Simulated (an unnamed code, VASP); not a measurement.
# Ti11Ga10O37 (amorphous 31Ga2O3-69TiO2 (mol %)) in two plane-wave programs

Wanted: the spread between two codes on one cell, functional and k mesh. Of the first pair: The structure shown is the start of the unnamed-code relaxation below; VASP solves that cell, so the two are compared at the walk's first step.

Main program and level: unnamed code; plane waves, with VASP 6.6.1 beside it; PBE.

## 1. Starting point

The cell holds 116 atoms: 20 Ga, 22 Ti and 74 O. Cell: a = 11.021 Å, b = 11.021 Å, c = 11.021 Å, α = 90.0°, β = 90.0°, γ = 90.0°. As first built, before any earlier steps moved the atoms or strained the cell (in the runner's words): 116 atoms (20 Fe, 22 Ti, 74 O) placed at random at 3.92 g/cm^3, melted at 5000 K for 10 ps at fixed volume with the Morse and Coulomb pair potential with partial charges (Pedone, Malavasi, Menziani, Cormack and Segre, J. Phys. Chem. B 110, 11780 (2006)). Quenched from 5000 K to 300 K at 20 K/ps and fixed volume, held 10 ps at zero pressure, then minimised at fixed cell. Then Fe was replaced by Ga and the cell scaled by 1.006 (the potential has no terms for the new elements, so the cell is a start for a DFT relaxation).

## 2. The unnamed code: relaxation, PBE

The unnamed code runs on its PAW soft_1 files.

The two programs are compared at the cell with which this relaxation starts, whose forces are those of its first step.

The input, input.yaml:

```yaml
crystal:
  lattice:
    - [11.02051, 0.0, 0.0]
    - [0.0, 11.02051, 0.0]
    - [0.0, 0.0, 11.02051]
  atoms:
    - { symbol: Ga, position: [0.72957, 0.78158, 0.47727] }
    - { symbol: Ga, position: [0.59774, 0.32151, 0.22836] }
    - { symbol: Ga, position: [0.35816, 0.22845, 0.08748] }
    - { symbol: Ga, position: [0.06545, 0.79014, 0.54044] }
    - { symbol: Ga, position: [0.6185, 0.59228, 0.32533] }
    - { symbol: Ga, position: [0.11368, 0.05828, 0.06439] }
    - { symbol: Ga, position: [0.05658, 0.09804, 0.41401] }
    - { symbol: Ga, position: [0.63359, 0.87886, 0.99542] }
    - { symbol: Ga, position: [0.58675, 0.31458, 0.48504] }
    - { symbol: Ga, position: [0.84297, 0.42493, 0.47762] }
    - { symbol: Ga, position: [0.5606, 0.82039, 0.72186] }
    - { symbol: Ga, position: [0.02608, 0.51958, 0.68192] }
    - { symbol: Ga, position: [0.6856, 0.60731, 0.95625] }
    - { symbol: Ga, position: [0.33866, 0.91302, 0.90292] }
    - { symbol: Ga, position: [0.31448, 0.39024, 0.60485] }
    - { symbol: Ga, position: [0.37081, 0.94939, 0.17492] }
    - { symbol: Ga, position: [0.47766, 0.09067, 0.64454] }
    - { symbol: Ga, position: [0.11854, 0.30243, 0.24764] }
    - { symbol: Ga, position: [0.01656, 0.29168, 0.98486] }
    - { symbol: Ga, position: [0.22704, 0.9876, 0.5931] }
    - { symbol: Ti, position: [0.35685, 0.17543, 0.37148] }
    - { symbol: Ti, position: [0.0579, 0.54923, 0.37086] }
    - { symbol: Ti, position: [0.76241, 0.05958, 0.55409] }
    - { symbol: Ti, position: [0.82838, 0.76697, 0.73406] }
    - { symbol: Ti, position: [0.60645, 0.56334, 0.6326] }
    - { symbol: Ti, position: [0.84054, 0.77557, 0.19886] }
    - { symbol: Ti, position: [0.35861, 0.47253, 0.3382] }
    - { symbol: Ti, position: [0.1057, 0.81562, 0.82701] }
    - { symbol: Ti, position: [0.87599, 0.03245, 0.85223] }
    - { symbol: Ti, position: [0.13231, 0.60034, 0.03994] }
[... 80 atom lines left out ...]
    - { symbol: O, position: [0.3147, 0.81032, 0.56051] }
    - { symbol: O, position: [0.69001, 0.48348, 0.18466] }
    - { symbol: O, position: [0.93483, 0.54087, 0.26312] }
    - { symbol: O, position: [0.52668, 0.20353, 0.35817] }
    - { symbol: O, position: [0.12004, 0.13281, 0.58354] }
    - { symbol: O, position: [0.51542, 0.93323, 0.31427] }
kpoints:
  mp_grid: { grid: [1, 1, 1] }
hamiltonian:
  xc: pbe
  pseudopotentials: { kind: paw, paw: { folder: soft_1 } }
scf:
  occupations: { method: fixed }
output:
  forces: true
relax:
  f_tol: 0.05
  max_steps: 150
  cell: {}
```

Started as:

```console
> dft run input.yaml --threads 4 --pin off --max-ram 8192MiB --backend cpu --events-out ev --progress --plain --runs-dir out
```

Numbers of over 12 decimals in the logs are rounded to 6 here.

Log:

```text
Engine: dft, x86_64-unknown-linux-gnu
Pseudopotentials: kind: paw
Pseudopotential: Ga, paw, valence charge 13, recommended cutoff 420 eV (normal), soft_1/Ga.paw
Pseudopotential: Ti, paw, valence charge 12, recommended cutoff 420 eV (normal), soft_1/Ti.paw
Pseudopotential: O, paw, valence charge 6, recommended cutoff 420 eV (normal), soft_1/O.paw
Functional definition: PBE
  parameter kappa = 0.804
  parameter beta = 0.066725
  exchange = pbe_x(kappa = kappa, mu = beta*pi^2/3)
  correlation = pbe_c(beta = beta)
Crystal: 116 atoms, lattice volume = 1338.459 Å³
Basis set: ecut = 420 eV, 26145 PW (Γ), exchange–correlation on 150×150×150 points (8 copies of the dense FFT grid, shifted against one another)
Bands: 600, of which v1, the nominal top of the filled ones, is band 484 counted from 1 (483 counted from 0)
Symmetry: 1 space group operations
Space group: P1 (ITA 1), of the structure as read, at distance tolerance 1.1e-4 Å
k-points: 1
Non-local potential: Ga, projectors of the file, l = 0: 2, l = 1: 2, l = 2: 3, l = 3: 1
Non-local potential: Ti, projectors of the file, l = 0: 3, l = 1: 2, l = 2: 3, l = 3: 1
Non-local potential: O, projectors of the file, l = 0: 2, l = 1: 2, l = 2: 1
PAW form: soft (Blöchl's): semilocal exchange-correlation on the pseudo side does not see the compensation charge
PAW one-centre angular grid: Ga, 590 points (default); XC on 64 Gauss nodes
PAW one-centre angular grid: Ti, 590 points (default); XC on 64 Gauss nodes
PAW one-centre angular grid: O, 110 points (default); XC on 64 Gauss nodes
Initial density: superposition of atomic densities (chi_scale 0.1, normalization cell, long waves kept (reshape's long-wave potential 0.11 eV rms))
Initial wavefunctions: pseudopotential atomic-orbital guess
Functional: x = pbe(κ = 0.804, μ = 0.219515), c = pbe(β = 0.066725)
SCF iter   1: F=—  HF=-172753.266102 eV  |F-HF|=—  |Δ(HF+E_count)|=         —  Δρ=9.23e-2  dr2=8.28e1  ethr=3.10e-3  ⟨swp⟩=3.0  Hψ=1561  notcnv=0  defer=108
preconditioner: auto → Resta (q_TF=auto, 2.585 Å⁻¹)  ε∞=6.1  [insulator: Δε(μ)=2.449 eV  Ē_g=12.609 eV  n_scr=388 (ndim 8)  ℏωp=28.6 eV  f_vac=0.016  ε∞_Penn≈6.1]
SCF iter   2: F=—  HF=-172734.965206 eV  |F-HF|=—  |Δ(HF+E_count)|=    1.83e1  Δρ=4.44e-2  dr2=1.94e1  ethr=3.10e-3  ⟨swp⟩=2.0  Hψ=994  notcnv=0  defer=102
SCF iter   3: F=—  HF=-172731.119699 eV  |F-HF|=—  |Δ(HF+E_count)|=    3.85e0  Δρ=2.09e-2  dr2=6.29e0  ethr=2.00e-3  ⟨swp⟩=3.0  Hψ=1510  notcnv=0  defer=112
SCF iter   4: F=—  HF=-172730.220374 eV  |F-HF|=—  |Δ(HF+E_count)|=   8.99e-1  Δρ=7.65e-3  dr2=8.75e-1  ethr=6.49e-4  ⟨swp⟩=3.0  Hψ=1593  notcnv=0  defer=109
SCF iter   5: F=—  HF=-172730.351684 eV  |F-HF|=—  |Δ(HF+E_count)|=   1.31e-1  Δρ=4.39e-3  dr2=2.81e-1  ethr=9.04e-5  ⟨swp⟩=4.0  Hψ=942  notcnv=0  defer=114
SCF iter   6: F=—  HF=-172730.397423 eV  |F-HF|=—  |Δ(HF+E_count)|=   4.57e-2  Δρ=2.13e-3  dr2=7.62e-2  ethr=2.90e-5  ⟨swp⟩=4.0  Hψ=973  notcnv=0  defer=114
SCF iter   7: F=—  HF=-172730.413278 eV  |F-HF|=—  |Δ(HF+E_count)|=   1.59e-2  Δρ=9.01e-4  dr2=1.35e-2  ethr=7.87e-6  ⟨swp⟩=2.0  Hψ=1132  notcnv=0  defer=110
SCF iter   8: F=—  HF=-172730.417371 eV  |F-HF|=—  |Δ(HF+E_count)|=   4.09e-3  Δρ=4.19e-4  dr2=2.99e-3  ethr=1.39e-6  ⟨swp⟩=2.0  Hψ=926  notcnv=0  defer=114
SCF iter   9: F=—  HF=-172730.420513 eV  |F-HF|=—  |Δ(HF+E_count)|=   3.14e-3  Δρ=3.05e-4  dr2=1.44e-3  ethr=3.09e-7  ⟨swp⟩=2.0  Hψ=879  notcnv=0  defer=114
SCF iter  10: F=—  HF=-172730.420858 eV  |F-HF|=—  |Δ(HF+E_count)|=   3.44e-4  Δρ=1.06e-4  dr2=1.96e-4  ethr=1.49e-7  ⟨swp⟩=2.0  Hψ=947  notcnv=0  defer=113
SCF iter  11: F=—  HF=-172730.420962 eV  |F-HF|=—  |Δ(HF+E_count)|=   1.05e-4  Δρ=5.11e-5  dr2=4.84e-5  ethr=2.03e-8  ⟨swp⟩=2.0  Hψ=836  notcnv=0  defer=108
SCF iter  12: F=—  HF=-172730.418495 eV  |F-HF|=—  |Δ(HF+E_count)|=   2.47e-3  Δρ=3.86e-5  dr2=2.42e-5  ethr=5.00e-9  ⟨swp⟩=2.0  Hψ=1084  notcnv=0  defer=109
SCF iter  13: F=—  HF=-172730.418504 eV  |F-HF|=—  |Δ(HF+E_count)|=   9.38e-6  Δρ=1.90e-5  dr2=6.25e-6  ethr=2.50e-9  ⟨swp⟩=2.0  Hψ=838  notcnv=0  defer=109
SCF iter  14: F=—  HF=-172730.418507 eV  |F-HF|=—  |Δ(HF+E_count)|=   2.23e-6  Δρ=7.63e-6  dr2=1.14e-6  ethr=6.45e-10  ⟨swp⟩=2.0  Hψ=842  notcnv=0  defer=109
SCF iter  15: F=—  HF=-172730.418507 eV  |F-HF|=—  |Δ(HF+E_count)|=   4.07e-7  Δρ=3.71e-6  dr2=2.79e-7  ethr=1.18e-10  ⟨swp⟩=2.0  Hψ=939  notcnv=0  defer=109
SCF iter  16: F=—  HF=-172730.418507 eV  |F-HF|=—  |Δ(HF+E_count)|=   8.66e-8  Δρ=2.42e-6  dr2=1.02e-7  ethr=1.03e-11  ⟨swp⟩=4.0  Hψ=1579  notcnv=0
SCF iter  17: F=-172730.418507 eV  HF=-172730.418507 eV  |F-HF|=4.27e-8  |Δ(HF+E_count)|=   5.55e-8  Δρ=2.18e-6  dr2=6.73e-8  ethr=1.03e-11  ⟨swp⟩=4.0  Hψ=1573  notcnv=0
SCF 1 converged in 17 iterations: F = -172730.418507 eV  dr2 = 6.73e-8
[...]
- { symbol: Ga, position: [0.836304, 0.419278, 0.512067] }
    - { symbol: Ga, position: [0.555381, 0.817550, 0.695763] }
    - { symbol: Ga, position: [0.035824, 0.534563, 0.658244] }
    - { symbol: Ga, position: [0.664677, 0.605928, 0.935838] }
    - { symbol: Ga, position: [0.346897, 0.899146, 0.884263] }
    - { symbol: Ga, position: [0.286398, 0.359597, 0.615964] }
    - { symbol: Ga, position: [0.334401, 0.940470, 0.176026] }
    - { symbol: Ga, position: [0.496585, 0.092342, 0.673986] }
    - { symbol: Ga, position: [0.145309, 0.309205, 0.249091] }
    - { symbol: Ga, position: [-0.00410112, 0.274485, 1.002797] }
    - { symbol: Ga, position: [0.245132, 0.992482, 0.602011] }
    - { symbol: Ti, position: [0.350349, 0.179450, 0.372365] }
    - { symbol: Ti, position: [0.034827, 0.548353, 0.351370] }
    - { symbol: Ti, position: [0.799095, 0.074451, 0.607804] }
    - { symbol: Ti, position: [0.839400, 0.754524, 0.743733] }
    - { symbol: Ti, position: [0.606462, 0.544177, 0.633878] }
    - { symbol: Ti, position: [0.829286, 0.770048, 0.212720] }
    - { symbol: Ti, position: [0.350812, 0.484254, 0.337955] }
    - { symbol: Ti, position: [0.126724, 0.802339, 0.809366] }
    - { symbol: Ti, position: [0.879989, 0.011985, 0.860919] }
    - { symbol: Ti, position: [0.121442, 0.599774, 0.031440] }
    - { symbol: Ti, position: [0.863936, 0.244968, 0.270882] }
    - { symbol: Ti, position: [0.314395, 0.673697, 0.622444] }
    - { symbol: Ti, position: [0.031188, 0.227792, 0.682174] }
    - { symbol: Ti, position: [0.421292, 0.662999, 0.067444] }
    - { symbol: Ti, position: [0.633421, 0.022432, 0.218184] }
    - { symbol: Ti, position: [0.446645, 0.855474, 0.420485] }
    - { symbol: Ti, position: [0.622064, 0.154526, 0.955931] }
    - { symbol: Ti, position: [0.806308701536, 0.382335, 0.824375] }
    - { symbol: Ti, position: [0.369554, 0.471261, 0.878589] }
    - { symbol: Ti, position: [0.854070, 0.497326, 0.123157] }
    - { symbol: Ti, position: [0.114726, 0.836544, 0.271755] }
    - { symbol: Ti, position: [0.298672, 0.177822, 0.833655] }
    - { symbol: O, position: [0.138014, 0.666337, 0.644723] }
    - { symbol: O, position: [0.712525, 0.537376, 0.497943] }
    - { symbol: O, position: [0.521736, 0.129066, 0.841698] }
    - { symbol: O, position: [0.969483, 0.516172, 0.503520] }
    - { symbol: O, position: [0.373537, 0.233654, 0.689703] }
    - { symbol: O, position: [0.735149, 0.014336, 0.943806] }
    - { symbol: O, position: [0.722097, 0.753475, 0.871132] }
    - { symbol: O, position: [0.708945, 0.178291, 0.218495] }
    - { symbol: O, position: [0.695243, 0.740876, 0.634606] }
    - { symbol: O, position: [0.937085, 0.163876, 0.538811] }
    - { symbol: O, position: [0.381840, 0.097732, 0.215269] }
    - { symbol: O, position: [0.334956, 0.015874, 0.748757] }
    - { symbol: O, position: [0.323083, 0.491996, 0.724502] }
    - { symbol: O, position: [0.558090, 0.0084646, 0.072341] }
    - { symbol: O, position: [0.869427, 0.310993, 0.111774] }
    - { symbol: O, position: [0.390817, 0.597755, 0.203261] }
    - { symbol: O, position: [0.328413, 0.340595, 0.455819] }
    - { symbol: O, position: [0.178623, 0.479551, 0.296724] }
    - { symbol: O, position: [0.347538, 0.320296, 0.937043] }
    - { symbol: O, position: [0.511772, 0.869925, 0.851514] }
    - { symbol: O, position: [0.763261, 0.298777, 0.419245] }
    - { symbol: O, position: [0.523108, 0.711387, 0.409902] }
    - { symbol: O, position: [0.949345, 0.115681, 0.289869] }
    - { symbol: O, position: [0.724596, 0.251760, 0.876008] }
[...]
- { symbol: O, position: [0.178538, 0.182921, 0.352043] }
    - { symbol: O, position: [0.500015, 0.543411, 0.938209] }
    - { symbol: O, position: [0.318182, 0.821696, 0.551508] }
    - { symbol: O, position: [0.713244, 0.467055, 0.224788] }
    - { symbol: O, position: [0.917257, 0.591893, 0.257897] }
    - { symbol: O, position: [0.525105, 0.217968, 0.361058] }
    - { symbol: O, position: [0.144126, 0.137206, 0.592537] }
    - { symbol: O, position: [0.549725, 0.950416, 0.333284] }
```

Wall time 9.8 min (4 threads of AMD EPYC 9R14 (Zen 4), shared host); peak memory 2.4 GiB.

The column dr2 measures how far the density is from self-consistency, as an energy; F and HF (Harris–Foulkes) agree once it is small.

## 3. VASP: single point, PBE, start cell, pair 1

The same cell, functional and mesh now go to VASP, with its own data sets.

Lines of VASP's logs that name or quote its potential files are left out.

The input, INCAR:

```
SYSTEM = Ti11Ga10O37
PREC = Accurate
ENCUT = 520
EDIFF = 1E-06
NELM = 120
ISMEAR = 0
SIGMA = 0.01
LREAL = Auto
ALGO = Normal
GGA = PE
NBANDS = 576
LASPH = .TRUE.
LORBIT = 11
LWAVE = .FALSE.
LCHARG = .FALSE.
ISIF = 2
GGA_COMPAT = .FALSE.
EFERMI = MIDGAP
NCORE = 4
```

The input, POSCAR:

```
Ti11Ga10O37
1.0
   11.0205100000      0.0000000000      0.0000000000
    0.0000000000     11.0205100000      0.0000000000
    0.0000000000      0.0000000000     11.0205100000
Ga Ti O
20 22 74
Direct
    0.7295669620      0.7815790739      0.4772737378
    0.5977400320      0.3215096216      0.2283560380
    0.3581594681      0.2284467779      0.0874823397
    0.0654506915      0.7901358467      0.5404377837
    0.6185013216      0.5922774899      0.3253297715
    0.1136789495      0.0582822392      0.0643890346
    0.0565763290      0.0980444644      0.4140098779
    0.6335913674      0.8788613231      0.9954167275
    0.5867514298      0.3145770931      0.4850410734
    0.8429736918      0.4249258882      0.4776185494
    0.5606001900      0.8203885301      0.7218631443
    0.0260786479      0.5195766802      0.6819194393
    0.6856034793      0.6073130917      0.9562533857
    0.3386594631      0.9130158223      0.9029164712
    0.3144772792      0.3902360236      0.6048540403
    0.3708086105      0.9493934491      0.1749193095
    0.4776639194      0.0906673103      0.6445436736
    0.1185426083      0.3024270202      0.2476382672
    0.0165600322      0.2916834157      0.9848636769
    0.2270403094      0.9876040220      0.5931032230
    0.3568528135      0.1754274530      0.3714800858
    0.0579011316      0.5492304803      0.3708630544
    0.7624057326      0.0595798198      0.5540941390
    0.8283827155      0.7669699497      0.7340585871
    0.6064510626      0.5633405351      0.6326023024
    0.8405418624      0.7755720924      0.1988564958
    0.3586131676      0.4725280409      0.3381966896
    0.1057029121      0.8156156113      0.8270125430
    0.8759939422      0.0324485890      0.8522291618
    0.1323078515      0.6003442672      0.0399437050
[... 80 atom lines left out ...]
    0.3147041289      0.8103164010      0.5605094501
    0.6900134386      0.4834803471      0.1846557011
    0.9348296948      0.5408733353      0.2631184945
    0.5266816146      0.2035296007      0.3581685421
    0.1200398167      0.1328069209      0.5835392373
    0.5154207927      0.9332326725      0.3142685774
```

The input, KPOINTS:

```
Automatic mesh
0
Gamma
1 1 1
0 0 0
```

The projector-augmented-wave data sets are Ga_d, Ti_sv and O (PBE family, release 64).

Started as:

```console
> mpirun -np 16 vasp_gam
```

Log:

```text
[banner, memory and clock lines left out]
running   16 mpi-ranks, on    1 nodes
[...]
LDA part: xc-table for (Slater+PW92), standard interpolation
 POSCAR, INCAR and KPOINTS ok, starting setup
[...]
entering main loop
       N       E                     dE             d eps       ncg     rms          rms(c)
DAV:   1     0.249392279606E+05    0.24939E+05   -0.41266E+05  1152   0.286E+03
DAV:   2     0.640649580345E+04   -0.18533E+05   -0.17724E+05  1152   0.913E+02
DAV:   3     0.482248665654E+03   -0.59242E+04   -0.54563E+04  1464   0.382E+02
DAV:   4    -0.924550200198E+03   -0.14068E+04   -0.13708E+04  1472   0.168E+02
[...]
DAV:  19    -0.867802887672E+03   -0.56133E-05   -0.46438E-05  1608   0.222E-02    0.774E-03
DAV:  20    -0.867802889038E+03   -0.13661E-05   -0.72739E-06  1248   0.112E-02    0.472E-03
DAV:  21    -0.867802889820E+03   -0.78249E-06   -0.39040E-06   936   0.652E-03
   1 F= -.86780289E+03 E0= -.86780289E+03  d E =0.000000E+00
```

From OUTCAR (step 3):

```text
  FREE ENERGIE OF THE ION-ELECTRON SYSTEM (eV)
  ---------------------------------------------------
  free  energy   TOTEN  =      -867.8028898201 eV

  energy  without entropy=     -867.8028898201  energy(sigma->0) =     -867.80288982

[... 1 further part left out ...]
```

The run ends at a pressure of 2.54 GPa, with forces up to 2.2 eV/Å.

(Part 1 of 2 ends here.)

[Lines on the potential files, build, host, timing and source positions are cut from VASP's logs without a mark.]

[Logs are printed without paths, hosts, clocks, repeated set-up lines and the standing remarks that a program may print on its own settings, such as how far it seeks lower states.]

[Hosts, paths, dates, database ids (printed as entryN), source tags and the programs' standing remarks are cut or masked in the printed files.]

[VASP runs that did not converge can be left out without a line of their own.]
